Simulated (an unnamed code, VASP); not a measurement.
# Cross-check of GaN between VASP and the unnamed code, part 2 of 3

Aim: how closely do two programs agree when they are given the same cell, functional and k mesh? The cell is taken from a series of VASP runs on this material, whose earlier steps may have relaxed, scaled or displaced it; both programs get it as it stands.

VASP 6.6.1 and the unnamed code.

So far: The starting structure; the unnamed code: zone-centre phonons, LDA.

## 3. VASP: zone-centre phonons, LDA

Level of this step: LDA; plane waves and PAW (Ga_d, N) (VASP).

The same cell, functional (in two slightly different forms) and mesh now go to VASP, with its own data sets and cutoff.

Lines of VASP's logs that name or quote its potential files are left out.

INCAR reads:

```
SYSTEM = GaN
PREC = Accurate
ENCUT = 520
EDIFF = 1E-08
NELM = 100
ISMEAR = 0
SIGMA = 0.02
LREAL = .FALSE.
ALGO = Normal
GGA = CA
NBANDS = 15
LORBIT = 11
LWAVE = .FALSE.
LCHARG = .FALSE.
KPAR = 4
IBRION = 8
LEPSILON = .TRUE.
```

POSCAR reads:

```
GaN
1.0
    0.0000000000      2.1352350000      2.1352350000
    2.1352350000      0.0000000000      2.1352350000
    2.1352350000      2.1352350000      0.0000000000
Ga N
1 1
Direct
    0.0000000000      0.0000000000      0.0000000000
    0.5000000000      0.5000000000      0.5000000000
```

KPOINTS reads:

```
Automatic mesh
0
Gamma
16 16 16
0 0 0
```

PAW data sets: Ga_d and N (LDA family, release 64).

The run is started by

```sh
> mpirun -np 4 vasp_std
```

What it wrote:

```text
[banner, memory and clock lines left out]
running    4 mpi-ranks, on    1 nodes
 distrk:  each k-point on    1 cores,    4 groups
 distr:  one band on    1 cores,    1 groups

 POSCAR found type information on POSCAR GaN
 POSCAR found :  2 types and       2 ions
 LDA part: xc-table for (Slater(with rela. corr.)+CA(PZ))
 , standard interpolation
 POSCAR, INCAR and KPOINTS ok, starting setup
 FFT: planning ... GRIDC
 FFT: planning ... GRID_SOFT
 FFT: planning ... GRID
 WAVECAR not read
 entering main loop
       N       E                     dE             d eps       ncg     rms          rms(c)
DAV:   1     0.750654517841E+02    0.75065E+02   -0.94042E+03  4946   0.224E+03
DAV:   2    -0.100393149169E+02   -0.85105E+02   -0.79192E+02  5050   0.332E+02
DAV:   3    -0.147675613180E+02   -0.47282E+01   -0.47082E+01  4798   0.670E+01
DAV:   4    -0.148099559691E+02   -0.42395E-01   -0.42389E-01  5494   0.660E+00
DAV:   5    -0.148104649484E+02   -0.50898E-03   -0.50897E-03  5104   0.684E-01    0.704E+00
DAV:   6    -0.130978065772E+02    0.17127E+01   -0.47069E+00  6132   0.420E+01    0.241E+00
DAV:   7    -0.130647310372E+02    0.33076E-01   -0.18283E-01  5057   0.531E+00    0.147E+00
DAV:   8    -0.130404012937E+02    0.24330E-01   -0.49509E-02  4936   0.225E+00    0.524E-01
DAV:   9    -0.130387627797E+02    0.16385E-02   -0.60250E-03  5405   0.144E+00    0.136E-01
DAV:  10    -0.130387138425E+02    0.48937E-04   -0.54402E-04  5129   0.235E-01    0.587E-02
DAV:  11    -0.130387075616E+02    0.62809E-05   -0.23794E-05  5295   0.521E-02    0.508E-03
DAV:  12    -0.130387077303E+02   -0.16868E-06   -0.14163E-06  5283   0.172E-02    0.407E-03
DAV:  13    -0.130387076208E+02    0.10946E-06   -0.23683E-07  5068   0.373E-03    0.878E-04
DAV:  14    -0.130387076211E+02   -0.22510E-09   -0.65888E-09  3212   0.709E-04
   1 F= -.13038708E+02 E0= -.13038708E+02  d E =-.865078E-17
 Linear response reoptimize wavefunctions to high precision
DAV:   1    -0.130387076219E+02   -0.81945E-09   -0.98714E-10  3597   0.435E-04
DAV:   2    -0.130387076219E+02   -0.86402E-11   -0.11989E-10  2637   0.106E-04
 Linear response G [H, r] |phi>, progress :
  Direction:   1
       N       E                     dE             d eps       ncg     rms
RMM:   1    -0.411483782705E+02   -0.41148E+02    0.36364E+01  5101   0.234E+02
RMM:   2    -0.492502134011E+02   -0.81018E+01   -0.62898E+01  8231   0.498E+01
RMM:   3    -0.486221569903E+02    0.62806E+00   -0.26119E+00  8679   0.128E+01
RMM:   4    -0.486087449953E+02    0.13412E-01   -0.26420E-01  9275   0.270E+00
RMM:   5    -0.485957739348E+02    0.12971E-01   -0.11915E-02  9511   0.579E-01
RMM:   6    -0.485954581608E+02    0.31577E-03   -0.26819E-03  9573   0.166E-01
RMM:   7    -0.485953137288E+02    0.14443E-03   -0.75331E-04  9605   0.538E-02
RMM:   8    -0.485952504418E+02    0.63287E-04   -0.52303E-05  9625   0.198E-02
RMM:   9    -0.485952426565E+02    0.77852E-05    0.38294E-05  9272   0.783E-03
RMM:  10    -0.485952486926E+02   -0.60361E-05   -0.19997E-05  8625   0.386E-03
RMM:  11    -0.485952465551E+02    0.21375E-05    0.18976E-06  7581   0.238E-03
RMM:  12    -0.485952471780E+02   -0.62290E-06   -0.56296E-06  6613   0.172E-03
RMM:  13    -0.485952470766E+02    0.10143E-06    0.19284E-05  5672   0.148E-03
RMM:  14    -0.485952470771E+02   -0.44579E-09    0.20610E-05  4976   0.139E-03
RMM:  15    -0.485952468457E+02    0.23139E-06    0.70592E-05  4504   0.136E-03
RMM:  16    -0.485952469708E+02   -0.12510E-06    0.14928E-04  4201   0.135E-03
 Linear response G [H, r] |phi>, progress :
  Direction:   2
       N       E                     dE             d eps       ncg     rms
RMM:   1    -0.354134473242E+02   -0.35413E+02    0.19783E+02  5118   0.213E+02
RMM:   2    -0.480950950261E+02   -0.12682E+02   -0.43363E+01  8093   0.504E+01
RMM:   3    -0.487128132355E+02   -0.61772E+00   -0.22288E+00  8735   0.136E+01
RMM:   4    -0.487417231258E+02   -0.28910E-01   -0.11740E-01  9304   0.280E+00
RMM:   5    -0.487430255674E+02   -0.13024E-02   -0.76468E-03  9579   0.651E-01
RMM:   6    -0.487430669710E+02   -0.41404E-04   -0.47740E-04  9624   0.171E-01
RMM:   7    -0.487430739494E+02   -0.69783E-05   -0.64883E-05  9642   0.506E-02
RMM:   8    -0.487430741244E+02   -0.17507E-06   -0.15088E-05  9610   0.173E-02
RMM:   9    -0.487430742105E+02   -0.86095E-07   -0.96578E-06  9340   0.621E-03
RMM:  10    -0.487430740237E+02    0.18680E-06   -0.69888E-06  8718   0.302E-03
RMM:  11    -0.487430740256E+02   -0.19299E-08   -0.69124E-06  7626   0.185E-03
RMM:  12    -0.487430741364E+02   -0.11075E-06   -0.75932E-06  6740   0.154E-03
RMM:  13    -0.487430742243E+02   -0.87919E-07   -0.25704E-06  5736   0.141E-03
RMM:  14    -0.487430739220E+02    0.30231E-06   -0.17461E-06  4853   0.143E-03
RMM:  15    -0.487430742839E+02   -0.36189E-06    0.38005E-05  4314   0.140E-03
 Linear response G [H, r] |phi>, progress :
  Direction:   3
       N       E                     dE             d eps       ncg     rms
[...]
RMM:   1    -0.895143225459E-01   -0.89514E-01    0.20510E+00  4911   0.806E+00
RMM:   2    -0.509506807513E+00   -0.41999E+00   -0.29880E-02  8676   0.142E+00
RMM:   3    -0.511357047507E+00   -0.18502E-02   -0.50468E-03  8828   0.349E-01
RMM:   4    -0.511392709125E+00   -0.35662E-04   -0.14627E-04  8991   0.792E-02
[...]
RMM:   6    -0.424023277962E+00   -0.34386E-03   -0.13757E-05 21673   0.361E-02    0.635E-03
RMM:   7    -0.424062727989E+00   -0.39450E-04   -0.84317E-07 21526   0.866E-03    0.935E-04
RMM:   8    -0.424077325475E+00   -0.14597E-04   -0.69780E-08 21558   0.252E-03    0.288E-04
RMM:   9    -0.424076695378E+00    0.63010E-06   -0.13673E-08 21279   0.903E-04    0.872E-05
RMM:  10    -0.424077190095E+00   -0.49472E-06   -0.13656E-09 19691   0.302E-04    0.152E-05
RMM:  11    -0.424077298850E+00   -0.10876E-06   -0.75616E-10 10992   0.110E-04    0.250E-06
 change of polarisation eV/A/(eV/A) component  1 :     0.814     0.299     0.118
 dielectric tensor                  component  1 :     8.565     2.781     1.094
 Linear response to external field, progress :
  Direction:   2
       N       E                     dE             d eps       ncg     rms          rms(c)
RMM:   1    -0.100250656845E+00   -0.10025E+00    0.14722E+00 12025   0.706E+00
RMM:   2    -0.421971894026E+00   -0.32172E+00   -0.28846E-02 20971   0.131E+00    0.906E-01
RMM:   3    -0.414908968820E+00    0.70629E-02   -0.59551E-03 20513   0.592E-01    0.515E-01
RMM:   4    -0.423136001172E+00   -0.82270E-02   -0.46276E-03 20024   0.570E-01    0.389E-02
RMM:   5    -0.423677188235E+00   -0.54119E-03   -0.23696E-04 21211   0.149E-01    0.138E-02
RMM:   6    -0.424022784993E+00   -0.34560E-03   -0.13776E-05 21665   0.361E-02    0.635E-03
RMM:   7    -0.424062693710E+00   -0.39909E-04   -0.71903E-07 21529   0.865E-03    0.945E-04
RMM:   8    -0.424077276935E+00   -0.14583E-04   -0.74175E-08 21583   0.253E-03    0.290E-04
RMM:   9    -0.424076576299E+00    0.70064E-06   -0.67114E-09 21318   0.899E-04    0.875E-05
RMM:  10    -0.424077191346E+00   -0.61505E-06   -0.39147E-10 19725   0.301E-04    0.155E-05
RMM:  11    -0.424077306264E+00   -0.11492E-06    0.66395E-10 10944   0.110E-04    0.262E-06
 change of polarisation eV/A/(eV/A) component  2 :     0.280     0.814     0.067
 dielectric tensor                  component  2 :     2.606     8.565     0.619
 Linear response to external field, progress :
  Direction:   3
       N       E                     dE             d eps       ncg     rms          rms(c)
RMM:   1    -0.100233799571E+00   -0.10023E+00    0.14724E+00 12024   0.706E+00
RMM:   2    -0.421990389335E+00   -0.32176E+00   -0.28767E-02 20970   0.131E+00    0.906E-01
RMM:   3    -0.414913156018E+00    0.70772E-02   -0.59180E-03 20513   0.591E-01    0.515E-01
RMM:   4    -0.423137057327E+00   -0.82239E-02   -0.46237E-03 20015   0.570E-01    0.389E-02
RMM:   5    -0.423679124797E+00   -0.54207E-03   -0.23722E-04 21221   0.149E-01    0.137E-02
RMM:   6    -0.424023129972E+00   -0.34401E-03   -0.13774E-05 21658   0.362E-02    0.635E-03
RMM:   7    -0.424062268175E+00   -0.39138E-04   -0.73321E-07 21530   0.868E-03    0.934E-04
RMM:   8    -0.424077400893E+00   -0.15133E-04   -0.76087E-08 21570   0.254E-03    0.287E-04
RMM:   9    -0.424076671503E+00    0.72939E-06   -0.73956E-09 21294   0.908E-04    0.874E-05
RMM:  10    -0.424077247211E+00   -0.57571E-06   -0.12432E-09 19756   0.304E-04    0.153E-05
RMM:  11    -0.424077311585E+00   -0.64373E-07    0.34188E-10 11060   0.111E-04    0.276E-06
 change of polarisation eV/A/(eV/A) component  3 :     0.094     0.247     0.814
 dielectric tensor                  component  3 :     0.875     2.300     8.565
 Linear response DOF=           2
 Linear response progress:
  Degree of freedom:   1/  2
       N       E                     dE             d eps       ncg     rms          rms(c)
RMM:   1    -0.158860207139E+00   -0.15886E+00    0.31177E-01 13262   0.904E+00
RMM:   2    -0.159148597781E+00   -0.28839E-03   -0.23584E-02 19905   0.136E+00    0.526E-02
RMM:   3    -0.159181029479E+00   -0.32432E-04   -0.12436E-03 19941   0.306E-01    0.307E-02
RMM:   4    -0.158890180655E+00    0.29085E-03   -0.13084E-04 21300   0.975E-02    0.670E-03
RMM:   5    -0.158800930120E+00    0.89251E-04   -0.13518E-05 21473   0.298E-02    0.114E-03
RMM:   6    -0.158791248512E+00    0.96816E-05   -0.17237E-06 21658   0.997E-03    0.457E-04
RMM:   7    -0.158791019745E+00    0.22877E-06   -0.38679E-07 22245   0.350E-03    0.200E-04
RMM:   8    -0.158790304971E+00    0.71477E-06   -0.70285E-08 21948   0.135E-03    0.545E-05
RMM:   9    -0.158790431518E+00   -0.12655E-06   -0.22341E-08 21467   0.554E-04    0.163E-05
RMM:  10    -0.158790506748E+00   -0.75230E-07   -0.93267E-09 22074   0.253E-04    0.752E-06
RMM:  11    -0.158790472764E+00    0.33984E-07   -0.80615E-09 22099   0.133E-04    0.280E-06
RMM:  12    -0.158790462615E+00    0.10149E-07   -0.59298E-09 21570   0.849E-05    0.553E-07
RMM:  13    -0.158790459889E+00    0.27262E-08   -0.44727E-09 17458   0.625E-05    0.302E-07
 first order change of Fermi-energy   0.11021E-01
 force on displaced ion       1 direction 1 :  -1.280   0.000   0.000
 Born effective charge ion    1 direction 1 :   3.614   0.000   0.000
 Linear response progress:
  Degree of freedom:   2/  2
       N       E                     dE             d eps       ncg     rms          rms(c)
RMM:   1    -0.226264673454E+00   -0.22626E+00    0.12962E-01 23147   0.312E+00
RMM:   2    -0.224444080759E+00    0.18206E-02   -0.43485E-03 18239   0.734E-01    0.134E-01
RMM:   3    -0.225460030419E+00   -0.10159E-02   -0.10070E-03 19485   0.254E-01    0.675E-02
RMM:   4    -0.226657227759E+00   -0.11972E-02   -0.28901E-04 19497   0.119E-01    0.175E-02
RMM:   5    -0.226751642130E+00   -0.94414E-04   -0.10122E-05 20328   0.282E-02    0.669E-03
RMM:   6    -0.226697776832E+00    0.53865E-04   -0.60685E-07 19798   0.717E-03    0.119E-03
RMM:   7    -0.226692506435E+00    0.52704E-05   -0.50674E-08 20450   0.197E-03    0.203E-04
RMM:   8    -0.226693247722E+00   -0.74129E-06   -0.65028E-09 19466   0.503E-04    0.931E-05
RMM:   9    -0.226692430118E+00    0.81760E-06   -0.48119E-09 20027   0.190E-04    0.175E-05
RMM:  10    -0.226692233128E+00    0.19699E-06   -0.42296E-09 20753   0.833E-05    0.255E-06
RMM:  11    -0.226692245786E+00   -0.12658E-07   -0.43285E-09 19874   0.518E-05    0.596E-07
RMM:  12    -0.226692235267E+00    0.10520E-07   -0.43294E-09 16790   0.426E-05    0.339E-07
RMM:  13    -0.226692241914E+00   -0.66472E-08   -0.43310E-09 13335   0.396E-05    0.526E-08
 first order change of Fermi-energy  -0.19758E-01
 force on displaced ion       2 direction 1 :  -1.259   0.000   0.000
 Born effective charge ion    2 direction 1 :  -3.614   0.000   0.000
 Born effective charges drift removed
 Linear response finished
```

[end of part 2 of 3]

[Lines on the potential files, build, host, timing and source positions are cut from VASP's logs without a mark.]

[Logs are printed without paths, hosts, clocks, repeated set-up lines and the standing remarks that a program may print on its own settings, such as how far it seeks lower states.]

[Hosts, paths, dates, database ids (printed as entryN), source tags and the programs' standing remarks are cut or masked in the printed files.]
